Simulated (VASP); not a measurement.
# TaRu (P4/mmm) in VASP: notebook, part 2 of 2

VASP 6.6.1. Earlier steps stand in the parts before.

**4. Single point, PBEsol, collinear spin, ferromagnetic start (16.88 Å³/atom)**

This run uses another cell than the first one, of 16.88 Å³/atom.

Input file INCAR:

```
ALGO     = Fast           # electronic algorithm
EDIFF    = 1E-7           # SCF threshold, eV
ENCUT    = 520            # plane-wave cutoff, eV
GGA      = PS             # functional
ISIF     = 2              # what is computed and relaxed
ISMEAR   = 0              # smearing method
ISPIN    = 2              # spin polarisation
LASPH    = True           # aspherical terms in the spheres
LCHARG   = True           # write CHGCAR
LELF     = True           # ELF
LMAXMIX  = 4              # l up to which the mixer works
LORBIT   = 11             # projections on sites
LREAL    = False          # projectors in reciprocal space
LVHAR    = True         
LWAVE    = False          # write WAVECAR
MAGMOM   = 0 1.5          # initial moments
NBANDS   = 24             # bands
NELM     = 150            # most SCF steps
NUPDOWN  = 1.5            # fixed moment
PREC     = Accurate       # precision mode
SIGMA    = 0.15           # smearing width, eV
```

Input file KPOINTS:

```
k-points
0
Gamma
  16 16 14
```

Input file POSCAR:

```
TaRu
1.0
    3.1115561198      0.0000000000      0.0000000000
    0.0000000000      3.1115561198      0.0000000000
    0.0000000000      0.0000000000      3.4859287051
Ta Ru
1 1
Direct
    0.5000000000      0.5000000000      0.5000000000
    0.0000000000      0.0000000000      0.0000000000
```

Potentials or basis: VASP PAW PBE potentials, release 64 (Ta_pv, Ru_pv).

Started as:

```console
cat potpaw_PBE.64/Ta_pv/POTCAR potpaw_PBE.64/Ru_pv/POTCAR > POTCAR
mpirun -np 1 vasp_std > vasp.out
```

OUTCAR:

```text
EDIFF = 1E-7
   ENCUT = 520
   GGA = PS
   ISIF = 2
   ISMEAR = 0
   ISPIN = 2
   LASPH = True
   LORBIT = 11
   LREAL = False
   NELM = 150
   NUPDOWN = 1.5
   PREC = Accurate

 ion  position               nearest neighbor table
   1  0.500  0.500  0.500-   2 2.81   2 2.81   2 2.81   2 2.81   2 2.81   2 2.81   2 2.81   2 2.81

   2  0.000  0.000  0.000-   1 2.81   1 2.81   1 2.81   1 2.81   1 2.81   1 2.81   1 2.81   1 2.81

  LATTYP: Found a simple tetragonal cell.
 ALAT       =     3.1115561198
 C/A-ratio  =     1.1203168353

  Lattice vectors:

 A1 = (   3.1115561198,   0.0000000000,   0.0000000000)
 A2 = (   0.0000000000,   3.1115561198,   0.0000000000)
 A3 = (   0.0000000000,   0.0000000000,   3.4859287051)

Analysis of symmetry for initial positions (statically):
=====================================================================
 Subroutine PRICEL returns:
 Original cell was already a primitive cell.

 Routine SETGRP: Setting up the symmetry group for a
 simple tetragonal supercell.

 Subroutine GETGRP returns: Found 16 space group operations
 (whereof 16 operations were pure point group operations)
 out of a pool of 16 trial point group operations.

The static configuration has the point symmetry D_4h.

Analysis of symmetry for dynamics (positions and initial velocities):
=====================================================================
 Subroutine PRICEL returns:
 Original cell was already a primitive cell.

 Routine SETGRP: Setting up the symmetry group for a
 simple tetragonal supercell.

 Subroutine GETGRP returns: Found 16 space group operations
 (whereof 16 operations were pure point group operations)
 out of a pool of 16 trial point group operations.

The dynamic configuration has the point symmetry D_4h.

Analysis of structural, dynamic, and magnetic symmetry:
=====================================================================
 Subroutine PRICEL returns:
 Original cell was already a primitive cell.

 Routine SETGRP: Setting up the symmetry group for a
[... 151 lines left out ...]
  ---------------------------------------------------
  free energy    TOTEN  =       -22.69204122 eV

  energy without entropy =      -22.66939187  energy(sigma->0) =      -22.68071654

 E-fermi :   7.3065     XC(G=0): -13.0197

 val. band max:        8.7196238834   @ k =   0.2500   0.1875   0.0000
 cond. band min:       7.3201333215   @ k =   0.1250   0.0625   0.1429
 fundamental gap:     -1.3994905619
 Fermi energy:         8.7201062655

 spin component 1

 k-point     1 :       0.0000    0.0000    0.0000
  band No.  band energies     occupation
      1     -34.7419      1.00000
      2     -34.6501      1.00000
      3     -34.6501      1.00000
      4     -26.5957      1.00000
      5     -26.4436      1.00000
      6     -26.4436      1.00000
[... 637 lines left out ...]
     23      22.9358      0.00000
     24      23.4148      0.00000

 [... further k-points ...]

 spin component 2

 k-point     1 :       0.0000    0.0000    0.0000
  band No.  band energies     occupation
      1     -34.1599      1.00000
      2     -34.1142      1.00000
      3     -34.1142      1.00000
      4     -26.3343      1.00000
      5     -26.1488      1.00000
      6     -26.1488      1.00000
[... 637 lines left out ...]
     23      23.3844      0.00000
     24      23.7872      0.00000

 [... further k-points ...]

------------------------ aborting loop because EDIFF is reached ----------------------------------------

  FORCE on cell =-STRESS in cart. coord.  units (eV):
  Direction    XX          YY          ZZ          XY          YZ          ZX
  --------------------------------------------------------------------------------------
  -------------------------------------------------------------------------------------
  Total       -3.5621269     -3.5621269     -3.1602761      0.0000000      0.0000000     -0.0000000
  in kB     -169.1010067   -169.1010067   -150.0243785      0.0000000      0.0000000     -0.0000000
  external PRESSURE =    -162.7421307 kB  Pullay stress =       0.0000000 kB

 VOLUME and BASIS-vectors are now :
 -----------------------------------------------------------------------------
  energy-cutoff  :      520.00
  volume of cell :       33.75
      direct lattice vectors                 reciprocal lattice vectors
     3.111556120  0.000000000  0.000000000     0.321382601  0.000000000  0.000000000
     0.000000000  3.111556120  0.000000000     0.000000000  0.321382601  0.000000000
     0.000000000  0.000000000  3.485928705     0.000000000  0.000000000  0.286867600

 POSITION                                       TOTAL-FORCE (eV/Angst)
 -----------------------------------------------------------------------------------
      1.55578      1.55578      1.74296         0.000000      0.000000      0.000000
      0.00000      0.00000      0.00000         0.000000      0.000000      0.000000
 -----------------------------------------------------------------------------------
    total drift:                                0.000000      0.000000     -0.000000

  FREE ENERGIE OF THE ION-ELECTRON SYSTEM (eV)
  ---------------------------------------------------
  free  energy   TOTEN  =       -22.6920412210 eV

  energy  without entropy=      -22.6693918689  energy(sigma->0) =      -22.68071654

 total charge

# of ion       s       p       d       tot
------------------------------------------
    1        0.361   6.177   2.206   8.743
    2        0.375   6.242   5.998  12.615
--------------------------------------------------
tot          0.736  12.418   8.204  21.359

 magnetization (x)

# of ion       s       p       d       tot
------------------------------------------
    1        0.009   0.025   0.439   0.473
    2        0.018   0.042   0.692   0.752
--------------------------------------------------
tot          0.026   0.067   1.131   1.224
```

OSZICAR:

```text
N       E                     dE             d eps       ncg     rms          rms(c)
DAV:   1     0.232522102232E+03    0.23252E+03   -0.13546E+04 34576   0.106E+03
DAV:   2    -0.181335584532E+02   -0.25066E+03   -0.24254E+03 39768   0.349E+02
DAV:   3    -0.238611105077E+02   -0.57276E+01   -0.56970E+01 42256   0.546E+01
DAV:   4    -0.238863021908E+02   -0.25192E-01   -0.25184E-01 38808   0.393E+00
DAV:   5    -0.238864981723E+02   -0.19598E-03   -0.19593E-03 41512   0.333E-01    0.169E+01
RMM:   6    -0.229673775001E+02    0.91912E+00   -0.14263E+00 35881   0.791E+00    0.681E+00
RMM:   7    -0.229526683634E+02    0.14709E-01   -0.52743E-01 37562   0.388E+00    0.549E+00
RMM:   8    -0.226924334523E+02    0.26023E+00   -0.30925E-01 37592   0.344E+00    0.107E+00
RMM:   9    -0.226935521136E+02   -0.11187E-02   -0.12860E-02 41065   0.797E-01    0.526E-01
RMM:  10    -0.226919598626E+02    0.15923E-02   -0.16878E-03 43683   0.311E-01    0.172E-01
RMM:  11    -0.226920255457E+02   -0.65683E-04   -0.43594E-04 43576   0.164E-01    0.475E-02
RMM:  12    -0.226920409421E+02   -0.15396E-04   -0.66260E-05 44896   0.572E-02    0.257E-02
RMM:  13    -0.226920413856E+02   -0.44351E-06   -0.13239E-05 45142   0.247E-02    0.114E-02
RMM:  14    -0.226920412338E+02    0.15178E-06   -0.26780E-06 44288   0.108E-02    0.307E-03
RMM:  15    -0.226920412210E+02    0.12804E-07   -0.62581E-07 36919   0.501E-03
   1 F= -.22692041E+02 E0= -.22680717E+02  d E =-.226494E-01  mag=     1.5000
```

stdout:

```text
POSCAR found type information on POSCAR TaRu
 POSCAR found :  2 types and       2 ions
 scaLAPACK will be used
 -----------------------------------------------------------------------------
|                                                                             |
|                                                                             |
|     You enforced a specific xc type in the INCAR file but a different       |
|     I HOPE YOU KNOW WHAT YOU ARE DOING!                                     |
|                                                                             |
 -----------------------------------------------------------------------------

 LDA part: xc-table for (Slater+PW92), standard interpolation
 POSCAR, INCAR and KPOINTS ok, starting setup
 FFT: planning ... GRIDC
 FFT: planning ... GRID_SOFT
 FFT: planning ... GRID
 WAVECAR not read
 entering main loop
WARNING in EDDRMM: call to ZHEGV failed, returncode =   8  4     21
WARNING in EDDRMM: call to ZHEGV failed, returncode =   6  3     23
WARNING in EDDRMM: call to ZHEGV failed, returncode =   8  4     22
WARNING in EDDRMM: call to ZHEGV failed, returncode =   8  4     23
WARNING in EDDRMM: call to ZHEGV failed, returncode =   8  4     19
WARNING in EDDRMM: call to ZHEGV failed, returncode =   8  4     20
WARNING in EDDRMM: call to ZHEGV failed, returncode =   8  4     21
WARNING in EDDRMM: call to ZHEGV failed, returncode =   8  4     21
WARNING in EDDRMM: call to ZHEGV failed, returncode =   8  4     21
WARNING in EDDRMM: call to ZHEGV failed, returncode =   8  4     22
```

Wall time 2.8 min (1 thread of Intel Xeon 6975P-C (Granite Rapids), shared host); peak memory 0.5 GiB.

Results:

| Property | Result |
| --- | --- |
| Free energy | -22.6920 eV |
| Pressure | -16.3 GPa |
| Net moment | 1.50 μB per cell |
| Site moments | Ta +0.47; Ru +0.75 μB |
| Valence electrons inside the program's atomic spheres | Ta 8.74; Ru 12.62 |

Stress tensor (GPa, compression positive):
```
-16.91   0.00   0.00
  0.00 -16.91   0.00
  0.00   0.00 -15.00
```

Caveat: the cell stands under tension; the PAW data sets were made with another functional, which shifts forces and pressure a little; spin-orbit coupling is left out, which moves the levels of the heavy elements; the total moment is fixed, so each spin has its own Fermi level and the state may be an excited one.

**5. The runs side by side**

| fixed moment (μB) | cell | pressure (GPa) | moment (μB) |
| --- | --- | --- | --- |
| 1.2 | a = 3.195, b = 3.195, c = 3.579 Å, 2 atoms | -29.8 | 1.20 |
| 1.35 | a = 3.195, b = 3.195, c = 3.579 Å, 2 atoms | -29.2 | 1.35 |
| 1.5 | a = 3.112, b = 3.112, c = 3.486 Å, 2 atoms | -16.3 | 1.50 |

Alike in all rows: task single point; level PBEsol; potentials or basis VASP PAW PBE potentials, release 64 (Ta_pv, Ru_pv); spin collinear, ferromagnetic start; k mesh 16 × 16 × 14; cutoff (eV) 520; smearing gaussian 0.15 eV.

Caveats: the cell stands under tension; the PAW data sets were made with another functional, which shifts forces and pressure a little; spin-orbit coupling is left out, which moves the levels of the heavy elements; the total moment is fixed, so each spin has its own Fermi level and the state may be an excited one.

Absolute energies hang on the potentials; compare differences alone.
